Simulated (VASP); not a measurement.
# Pd (Fm-3m) in VASP: a series of runs

The runs below take Pd through single point, with PBE.

Everything below comes from runs of VASP 6.6.1. Logs are shortened: lines on timing, memory, paths and dates and some standing lists are left out, and cuts for length are marked.

**1. The structure**

Symmetry: Fm-3m, No. 225, cubic system. The conventional cell has a = 4.043 Å, b = 4.043 Å, c = 4.043 Å, α = 90.00°, β = 90.00°, γ = 90.00°. Pd (site symmetry m-3m) has 12 Pd at 2.86 Å as nearest neighbours.

**2. Single point, PBE**

File INCAR:

```
PREC = Accurate
ENCUT = 520
EDIFF = 1E-6
ISMEAR = -1
SIGMA = 0.05
LREAL = F
LASPH = T
NELM = 100
ALGO = Normal
ISIF = 2
LWAVE = F
LCHARG = F
GGA = PE
NBANDS = 11
```

File KPOINTS:

```
Automatic mesh
0
Gamma
  18 18 18
```

File POSCAR:

```
Pd
1.0
    0.0000000000      2.0214379500      2.0214379500
    2.0214379500      0.0000000000      2.0214379500
    2.0214379500      2.0214379500      0.0000000000
Pd
1
Direct
    0.0000000000      0.0000000000      0.0000000000
```

Potentials or basis: VASP PAW PBE potentials, release 64 (Pd).

The run is started by

```bash
cat potpaw_PBE.64/Pd/POTCAR > POTCAR
mpirun -np 1 vasp_std > vasp.out
```

OUTCAR:

```text
PREC = Accurate
   ENCUT = 520
   EDIFF = 1E-6
   ISMEAR = -1
   LREAL = F
   LASPH = T
   NELM = 100
   ISIF = 2
   GGA = PE

 ion  position               nearest neighbor table
   1  0.000  0.000  0.000-

  LATTYP: Found a face centered cubic cell.
 ALAT       =     4.0428759000

  Lattice vectors:

 A1 = (   0.0000000000,   2.0214379500,   2.0214379500)
 A2 = (   2.0214379500,   0.0000000000,   2.0214379500)
 A3 = (   2.0214379500,   2.0214379500,   0.0000000000)

Analysis of symmetry for initial positions (statically):
=====================================================================
 Subroutine PRICEL returns:
 Original cell was already a primitive cell.

 Routine SETGRP: Setting up the symmetry group for a
 face centered cubic supercell.

 Subroutine GETGRP returns: Found 48 space group operations
 (whereof 48 operations were pure point group operations)
 out of a pool of 48 trial point group operations.

The static configuration has the point symmetry O_h .

Analysis of symmetry for dynamics (positions and initial velocities):
=====================================================================
 Subroutine PRICEL returns:
 Original cell was already a primitive cell.

 Routine SETGRP: Setting up the symmetry group for a
 face centered cubic supercell.

 Subroutine GETGRP returns: Found 48 space group operations
 (whereof 48 operations were pure point group operations)
 out of a pool of 48 trial point group operations.

The dynamic configuration has the point symmetry O_h .

 Subroutine INISYM returns: Found 48 space group operations
 (whereof 48 operations are pure point group operations),
 and found     1 'primitive' translations

----------------------------------------------------------------------------------------

                                     Primitive cell

  volume of cell :      16.5200

  direct lattice vectors                    reciprocal lattice vectors
     0.000000000  2.021437950  2.021437950    -0.247348676  0.247348676  0.247348676
     2.021437950  0.000000000  2.021437950     0.247348676 -0.247348676  0.247348676
     2.021437950  2.021437950  0.000000000     0.247348676  0.247348676 -0.247348676

  length of vectors
     2.858744964  2.858744964  2.858744964     0.428420474  0.428420474  0.428420474

  position of ions in fractional coordinates (direct lattice)
     0.000000000  0.000000000  0.000000000

  ion indices of the primitive-cell ions
   primitive index   ion index
                 1           1

----------------------------------------------------------------------------------------

 KPOINTS: Automatic mesh

Automatic generation of k-mesh.
 Grid dimensions read from file:
 generate k-points for:   18   18   18

 Generating k-lattice:

  Cartesian coordinates                     Fractional coordinates (reciprocal lattice)
    -0.013741593  0.013741593  0.013741593     0.055555556  0.000000000  0.000000000
     0.013741593 -0.013741593  0.013741593     0.000000000  0.055555556  0.000000000
     0.013741593  0.013741593 -0.013741593     0.000000000  0.000000000  0.055555556

  Length of vectors
     0.023801137  0.023801137  0.023801137

  Shift w.r.t. Gamma in fractional coordinates (k-lattice)
     0.000000000  0.000000000  0.000000000

 Subroutine IBZKPT returns following result:
 ===========================================

 Found    195 irreducible k-points:

 Following reciprocal coordinates:
            Coordinates               Weight
  0.000000  0.000000  0.000000      1.000000
  0.055556  0.000000  0.000000      8.000000
  0.111111  0.000000  0.000000      8.000000
  0.166667  0.000000  0.000000      8.000000
  0.222222  0.000000  0.000000      8.000000
  0.277778  0.000000  0.000000      8.000000
[... 16 lines left out ...]
 -0.277778  0.055556  0.000000     24.000000
 -0.222222  0.055556  0.000000     24.000000
 [... further k-points ...]
   k-points           NKPTS =    195   k-points in BZ     NKDIM =    195   number of bands    NBANDS=     11
   number of dos      NEDOS =    301   number of ions     NIONS =      1
   total plane-waves  NPLWV =  13824
   dimension x,y,z NGX =    24 NGY =   24 NGZ =   24
   dimension x,y,z NGXF=    48 NGYF=   48 NGZF=   48
   ions per type =               1
   NGX,Y,Z   is equivalent  to a cutoff of  13.96, 13.96, 13.96 a.u.
   NGXF,Y,Z  is equivalent  to a cutoff of  27.91, 27.91, 27.91 a.u.
 SYSTEM =  unknown system
   PREC   = accura    normal or accurate (medium, high low for compatibility)
   ISTART =      0    job   : 0-new  1-cont  2-samecut
   ICHARG =      2    charge: 1-file 2-atom 10-const
   ISPIN  =      1    spin polarized calculation?
   LNONCOLLINEAR =      F non collinear calculations
   LSORBIT =      F    spin-orbit coupling
   LASPH  =      T    aspherical Exc in radial PAW
   ENCUT  =  520.0 eV  38.22 Ry    6.18 a.u.   5.32  5.32  5.32*2*pi/ulx,y,z
   NELM   =    100;   NELMIN=  2; NELMDL= -5     # of ELM steps
   EDIFF  = 0.1E-05   stopping-criterion for ELM
   LREAL  =      F    real-space projection
[... 7 lines left out ...]
   TEBEG  =    0.0;   TEEND  =   0.0 temperature during run
   PSTRESS=    0.0 pullay stress
   NELECT =      10.0000    total number of electrons
   NUPDOWN=      -1.0000    fix difference up-down
   EMIN   =  10.00;   EMAX   =-10.00  energy-range for DOS
   EFERMI =   0.00;   METHOD = LEGACY
   ISMEAR =    -1;   SIGMA  =   0.05  broadening in eV -4-tet -1-fermi 0-gaus
   EFERMI_NEDOS =   21; number of points for ismear=-14 and -15
   IALGO  =     38    algorithm
   IMIX   =      4    mixing-type and parameters
     AMIX     =   0.40;   BMIX     =  1.00
     AMIX_MAG =   1.60;   BMIX_MAG =  1.00
  volume/ion in A,a.u.               =      16.52       111.48
  Fermi-wavevector in a.u.,A,eV,Ry     =   1.384855  2.616997 26.093585  1.917824
  Thomas-Fermi vector in A             =   2.509320
   LORBIT       =      0    0 simple, 1 ext, 2 COOP (PROOUT), +10 PAW based schemes
   GGA     = PE    functional components
   LHFCALC =     F    Hartree Fock is set to
   AEXX    =    0.0000 exact exchange contribution
   IVDW    =     0    specifies the selected vdW correction
   LEPSILON=     F    determine dielectric tensor
   LRPA    =     F    only Hartree local field effects (RPA)
 non-spin polarized calculation
  energy-cutoff  :      520.00
  volume of cell :       16.52
 maximum number of plane-waves:       459
 NGX is ok and might be reduce to    24
   NGX = 11   NGY = 11   NGZ = 11

 number of electron      10.0000000 magnetization

 Free energy of the ion-electron system (eV)
  ---------------------------------------------------
  ext. energy  EPLUGINS =         0.00000000
  ---------------------------------------------------
  free energy    TOTEN  =        -5.18669761 eV

  energy without entropy =       -5.16570484  energy(sigma->0) =       -5.17620123

 E-fermi :   7.9819     XC(G=0): -12.4889

 val. band max:        7.9799734267   @ k =  -0.4444   0.3333   0.0000
 cond. band min:       7.9854568144   @ k =   0.5000   0.3333   0.0556
 fundamental gap:      0.0054833878
 Fermi energy:         7.9818851307

 k-point     1 :       0.0000    0.0000    0.0000
  band No.  band energies     occupation
      1       1.6888      2.00000
      2       5.6207      2.00000
      3       5.6207      2.00000
      4       5.6207      2.00000
      5       6.9568      2.00000
      6       6.9568      2.00000
      7      25.0627      0.00000
      8      29.2005      0.00000
      9      29.2005      0.00000
     10      29.2005      0.00000
     11      33.9757      0.00000

 k-point     2 :       0.0556    0.0000    0.0000
  band No.  band energies     occupation
      1       1.7907      2.00000
      2       5.5883      2.00000
      3       5.6538      2.00000
      4       5.6538      2.00000
      5       6.9418      2.00000
      6       6.9418      2.00000
      7      25.1447      0.00000
      8      28.4388      0.00000
      9      29.2934      0.00000
     10      29.2934      0.00000
     11      34.3953      0.00000

 k-point     3 :       0.1111    0.0000    0.0000
  band No.  band energies     occupation
      1       2.0865      2.00000
      2       5.5075      2.00000
      3       5.7402      2.00000
      4       5.7402      2.00000
      5       6.9110      2.00000
      6       6.9110      2.00000
      7      25.2506      0.00000
      8      26.9615      0.00000
      9      29.5495      0.00000
     10      29.5495      0.00000
     11      33.8611      0.00000

 k-point     4 :       0.1667    0.0000    0.0000
  band No.  band energies     occupation
      1       2.5378      2.00000
      2       5.4324      2.00000
      3       5.8370      2.00000
      4       5.8370      2.00000
      5       6.9091      2.00000
      6       6.9091      2.00000
      7      24.4229      0.00000
      8      26.1550      0.00000
      9      29.8900      0.00000
     10      29.8900      0.00000
     11      32.8863      0.00000

 k-point     5 :       0.2222    0.0000    0.0000
  band No.  band energies     occupation
      1       3.0471      2.00000
      2       5.4788      2.00000
      3       5.8795      2.00000
      4       5.8795      2.00000
      5       7.0002      2.00000
      6       7.0002      2.00000
      7      22.5718      0.00000
      8      26.0216      0.00000
      9      30.1344      0.00000
     10      30.1344      0.00000
     11      32.5290      0.00000
[... 211 lines left out ...]
 k-point    21 :      -0.3889    0.0556    0.0000
  band No.  band energies     occupation
      1       3.6237      2.00000
      2       5.6127      2.00000
      3       5.6895      2.00000
      4       7.2750      2.00000
      5       7.6735      1.99582
      6       8.7136      0.00000
      7      16.1235      0.00000
      8      24.6483      0.00000
      9      27.4199      0.00000
     10      28.7353      0.00000
     11      33.4421      0.00000

 k-point    22 :      -0.3333    0.0556    0.0000
  band No.  band energies     occupation
      1       3.6512      2.00000
      2       5.6986      2.00000
      3       5.7674      2.00000
      4       6.6432      2.00000
      5       7.4000      1.99998
      6       8.0463      0.43242
      7      17.9333      0.00000
      8      24.9964      0.00000
      9      27.8048      0.00000
     10      29.7734      0.00000
     11      32.8537      0.00000

 k-point    23 :      -0.2778    0.0556    0.0000
  band No.  band energies     occupation
      1       3.5810      2.00000
      2       5.7505      2.00000
      3       5.8601      2.00000
      4       5.9597      2.00000
      5       7.1073      2.00000
      6       7.6151      1.99870
      7      19.9271      0.00000
      8      25.4176      0.00000
      9      28.3548      0.00000
     10      31.0194      0.00000
     11      32.0505      0.00000

 k-point    24 :      -0.2222    0.0556    0.0000
  band No.  band energies     occupation
      1       3.2821      2.00000
      2       5.4453      2.00000
      3       5.8985      2.00000
      4       5.9246      2.00000
      5       6.8684      2.00000
      6       7.3028      2.00000
      7      21.9663      0.00000
      8      25.7785      0.00000
      9      28.8508      0.00000
     10      31.4883      0.00000
     11      31.5862      0.00000

 [... further k-points ...]
[... 5 lines left out ...]
  --------------------------------------------------------------------------------------
  -------------------------------------------------------------------------------------
  Total       -1.0806586     -1.0806586     -1.0806586      0.0000000      0.0000000     -0.0000000
  in kB     -104.8064139   -104.8064139   -104.8064139      0.0000000      0.0000000     -0.0000000
  external PRESSURE =    -104.8064139 kB  Pullay stress =       0.0000000 kB

 VOLUME and BASIS-vectors are now :
 -----------------------------------------------------------------------------
  energy-cutoff  :      520.00
  volume of cell :       16.52
      direct lattice vectors                 reciprocal lattice vectors
     0.000000000  2.021437950  2.021437950    -0.247348676  0.247348676  0.247348676
     2.021437950  0.000000000  2.021437950     0.247348676 -0.247348676  0.247348676
     2.021437950  2.021437950  0.000000000     0.247348676  0.247348676 -0.247348676

 POSITION                                       TOTAL-FORCE (eV/Angst)
 -----------------------------------------------------------------------------------
      0.00000      0.00000      0.00000        -0.000000     -0.000000      0.000000
 -----------------------------------------------------------------------------------
    total drift:                               -0.000000      0.000000     -0.000000

  FREE ENERGIE OF THE ION-ELECTRON SYSTEM (eV)
  ---------------------------------------------------
  free  energy   TOTEN  =        -5.1866976139 eV

  energy  without entropy=       -5.1657048368  energy(sigma->0) =       -5.17620123
```

Wall time 15 s (1 thread of Intel Xeon Platinum 8488C (Sapphire Rapids), shared host); peak memory 0.16 GiB.

What came out:

```yaml
Free_energy: -5.1867 eV
Pressure: -10.5 GPa
Band_gap_on_the_k_mesh: none (metal or under the smearing width)
```

**3. Single point, PBE, collinear spin, typed start**

This run uses another cell than the first one, of 12.10 Å³/atom, 0.732 times its volume.

File INCAR:

```
SYSTEM = Pd
PREC = Accurate ; ENCUT = 520
EDIFF = 1E-6 ; ISMEAR = -1
SIGMA = 0.05 ; LREAL = .False.
LASPH = .True. ; NELM = 150
ALGO = Normal ; ISIF = 2
LWAVE = .False. ; LCHARG = .True.
ISPIN = 2 ; MAGMOM = 0.6
LORBIT = 11 ; LMAXMIX = 4
GGA = PE ; LELF = .True.
LVHAR = .True. ; NBANDS = 15
```

File KPOINTS:

```
Automatic mesh
0
Gamma
  18 18 18
  0 0 0
```

File POSCAR:

```
Pd
1.0
    0.0000000000      1.8219048500      1.8219048500
    1.8219048500      0.0000000000      1.8219048500
    1.8219048500      1.8219048500      0.0000000000
Pd
1
Direct
    0.0000000000      0.0000000000      0.0000000000
```

Potentials or basis: VASP PAW PBE potentials, release 64 (Pd).

The run is started by

```bash
cat potpaw_PBE.64/Pd/POTCAR > POTCAR
mpirun -np 1 vasp_std > vasp.out
```

OUTCAR:

```text
SYSTEM = Pd
   PREC = Accurate
   ENCUT = 520
   EDIFF = 1E-6
   ISMEAR = -1
   LREAL = .False.
   LASPH = .True.
   NELM = 150
   ISIF = 2
   ISPIN = 2
   LORBIT = 11
   GGA = PE

 ion  position               nearest neighbor table
   1  0.000  0.000  0.000-

  LATTYP: Found a face centered cubic cell.
 ALAT       =     3.6438097000

  Lattice vectors:

 A1 = (   0.0000000000,   1.8219048500,   1.8219048500)
 A2 = (   1.8219048500,   0.0000000000,   1.8219048500)
 A3 = (   1.8219048500,   1.8219048500,   0.0000000000)

Analysis of symmetry for initial positions (statically):
=====================================================================
 Subroutine PRICEL returns:
 Original cell was already a primitive cell.

 Routine SETGRP: Setting up the symmetry group for a
 face centered cubic supercell.

 Subroutine GETGRP returns: Found 48 space group operations
 (whereof 48 operations were pure point group operations)
 out of a pool of 48 trial point group operations.

The static configuration has the point symmetry O_h .

Analysis of symmetry for dynamics (positions and initial velocities):
[... 625 lines left out ...]
      6      11.8763      1.00000
      7      30.5988      0.00000
      8      36.5573      0.00000
      9      36.5573      0.00000
     10      36.5573      0.00000
     11      38.8988      0.00000
     12      42.6472      0.00000
     13      46.8062      0.00000
     14      46.8062      0.00000
[... 403 lines left out ...]
      4      10.1244      1.00000
      5      11.6758      1.00000
      6      12.4165      1.00000
      7      30.0399      0.00000
      8      32.4198      0.00000
      9      38.1499      0.00000
     10      38.8911      0.00000
     11      40.2268      0.00000
     12      40.6446      0.00000
     13      43.0648      0.00000
     14      43.9542      0.00000
     15      47.2420      0.00000

 [... further k-points ...]
[... 5 lines left out ...]
  --------------------------------------------------------------------------------------
  -------------------------------------------------------------------------------------
  Total        5.6550948      5.6550948      5.6550948      0.0000000      0.0000000      0.0000000
  in kB      749.1062109    749.1062109    749.1062109      0.0000000      0.0000000      0.0000000
  external PRESSURE =     749.1062109 kB  Pullay stress =       0.0000000 kB

 VOLUME and BASIS-vectors are now :
 -----------------------------------------------------------------------------
  energy-cutoff  :      520.00
  volume of cell :       12.10
      direct lattice vectors                 reciprocal lattice vectors
     0.000000000  1.821904850  1.821904850    -0.274438042  0.274438042  0.274438042
     1.821904850  0.000000000  1.821904850     0.274438042 -0.274438042  0.274438042
     1.821904850  1.821904850  0.000000000     0.274438042  0.274438042 -0.274438042

 POSITION                                       TOTAL-FORCE (eV/Angst)
 -----------------------------------------------------------------------------------
      0.00000      0.00000      0.00000         0.000000      0.000000      0.000000
 -----------------------------------------------------------------------------------
    total drift:                                0.000000      0.000000      0.000000

  FREE ENERGIE OF THE ION-ELECTRON SYSTEM (eV)
  ---------------------------------------------------
  free  energy   TOTEN  =        -4.6441767518 eV

  energy  without entropy=       -4.6305740422  energy(sigma->0) =       -4.63737540

 total charge

# of ion       s       p       d       tot
------------------------------------------
    1        0.610   0.724   8.648   9.983

 magnetization (x)

# of ion       s       p       d       tot
------------------------------------------
    1       -0.000  -0.000   0.000   0.000
```

OSZICAR:

```text
N       E                     dE             d eps       ncg     rms          rms(c)
DAV:   1     0.490523882428E+02    0.49052E+02   -0.46442E+03 11827   0.609E+02
DAV:   2    -0.409306633416E+01   -0.53145E+02   -0.50791E+02 15235   0.169E+02
DAV:   3    -0.491886734914E+01   -0.82580E+00   -0.82313E+00 15383   0.206E+01
DAV:   4    -0.492041288232E+01   -0.15455E-02   -0.15453E-02 13752   0.958E-01
DAV:   5    -0.492041859713E+01   -0.57148E-05   -0.57142E-05 15477   0.495E-02    0.141E+01
DAV:   6    -0.468343092618E+01    0.23699E+00   -0.61583E-01 16558   0.529E+00    0.736E+00
DAV:   7    -0.464932902311E+01    0.34102E-01   -0.65204E-02 16516   0.152E+00    0.322E+00
DAV:   8    -0.464545179485E+01    0.38772E-02   -0.12772E-03 14539   0.280E-01    0.151E+00
DAV:   9    -0.464412523459E+01    0.13266E-02   -0.89312E-04 15970   0.227E-01    0.109E-01
DAV:  10    -0.464417056146E+01   -0.45327E-04   -0.70483E-05 14423   0.561E-02    0.241E-02
DAV:  11    -0.464417518603E+01   -0.46246E-05   -0.51213E-06 15774   0.140E-02    0.106E-02
DAV:  12    -0.464417654661E+01   -0.13606E-05   -0.14622E-06 12151   0.719E-03    0.422E-03
DAV:  13    -0.464417675178E+01   -0.20517E-06   -0.11004E-07 10988   0.223E-03
   1 F= -.46441768E+01 E0= -.46373754E+01  d E =-.136027E-01  mag=     0.0002
```

stdout:

```text
POSCAR found type information on POSCAR Pd
 POSCAR found :  1 types and       1 ions
 scaLAPACK will be used
 LDA part: xc-table for (Slater+PW92), standard interpolation
 POSCAR, INCAR and KPOINTS ok, starting setup
 FFT: planning ... GRIDC
 FFT: planning ... GRID_SOFT
 FFT: planning ... GRID
 WAVECAR not read
 entering main loop
```

It took 44 s on 1 thread of Intel Xeon Platinum 8488C (Sapphire Rapids), shared host; peak memory 0.17 GiB.

Results:

```
Free energy                                           : -4.6442 eV
Pressure                                              : 74.9 GPa
Band gap on the k mesh                                : none (metal or under the smearing width)
Net moment                                            : 0.00 μB per cell
Valence electrons inside the program's atomic spheres : Pd 9.98
```

Caveat: the pressure on the cell as given is tens of GPa.

[end of part 1 of 2]
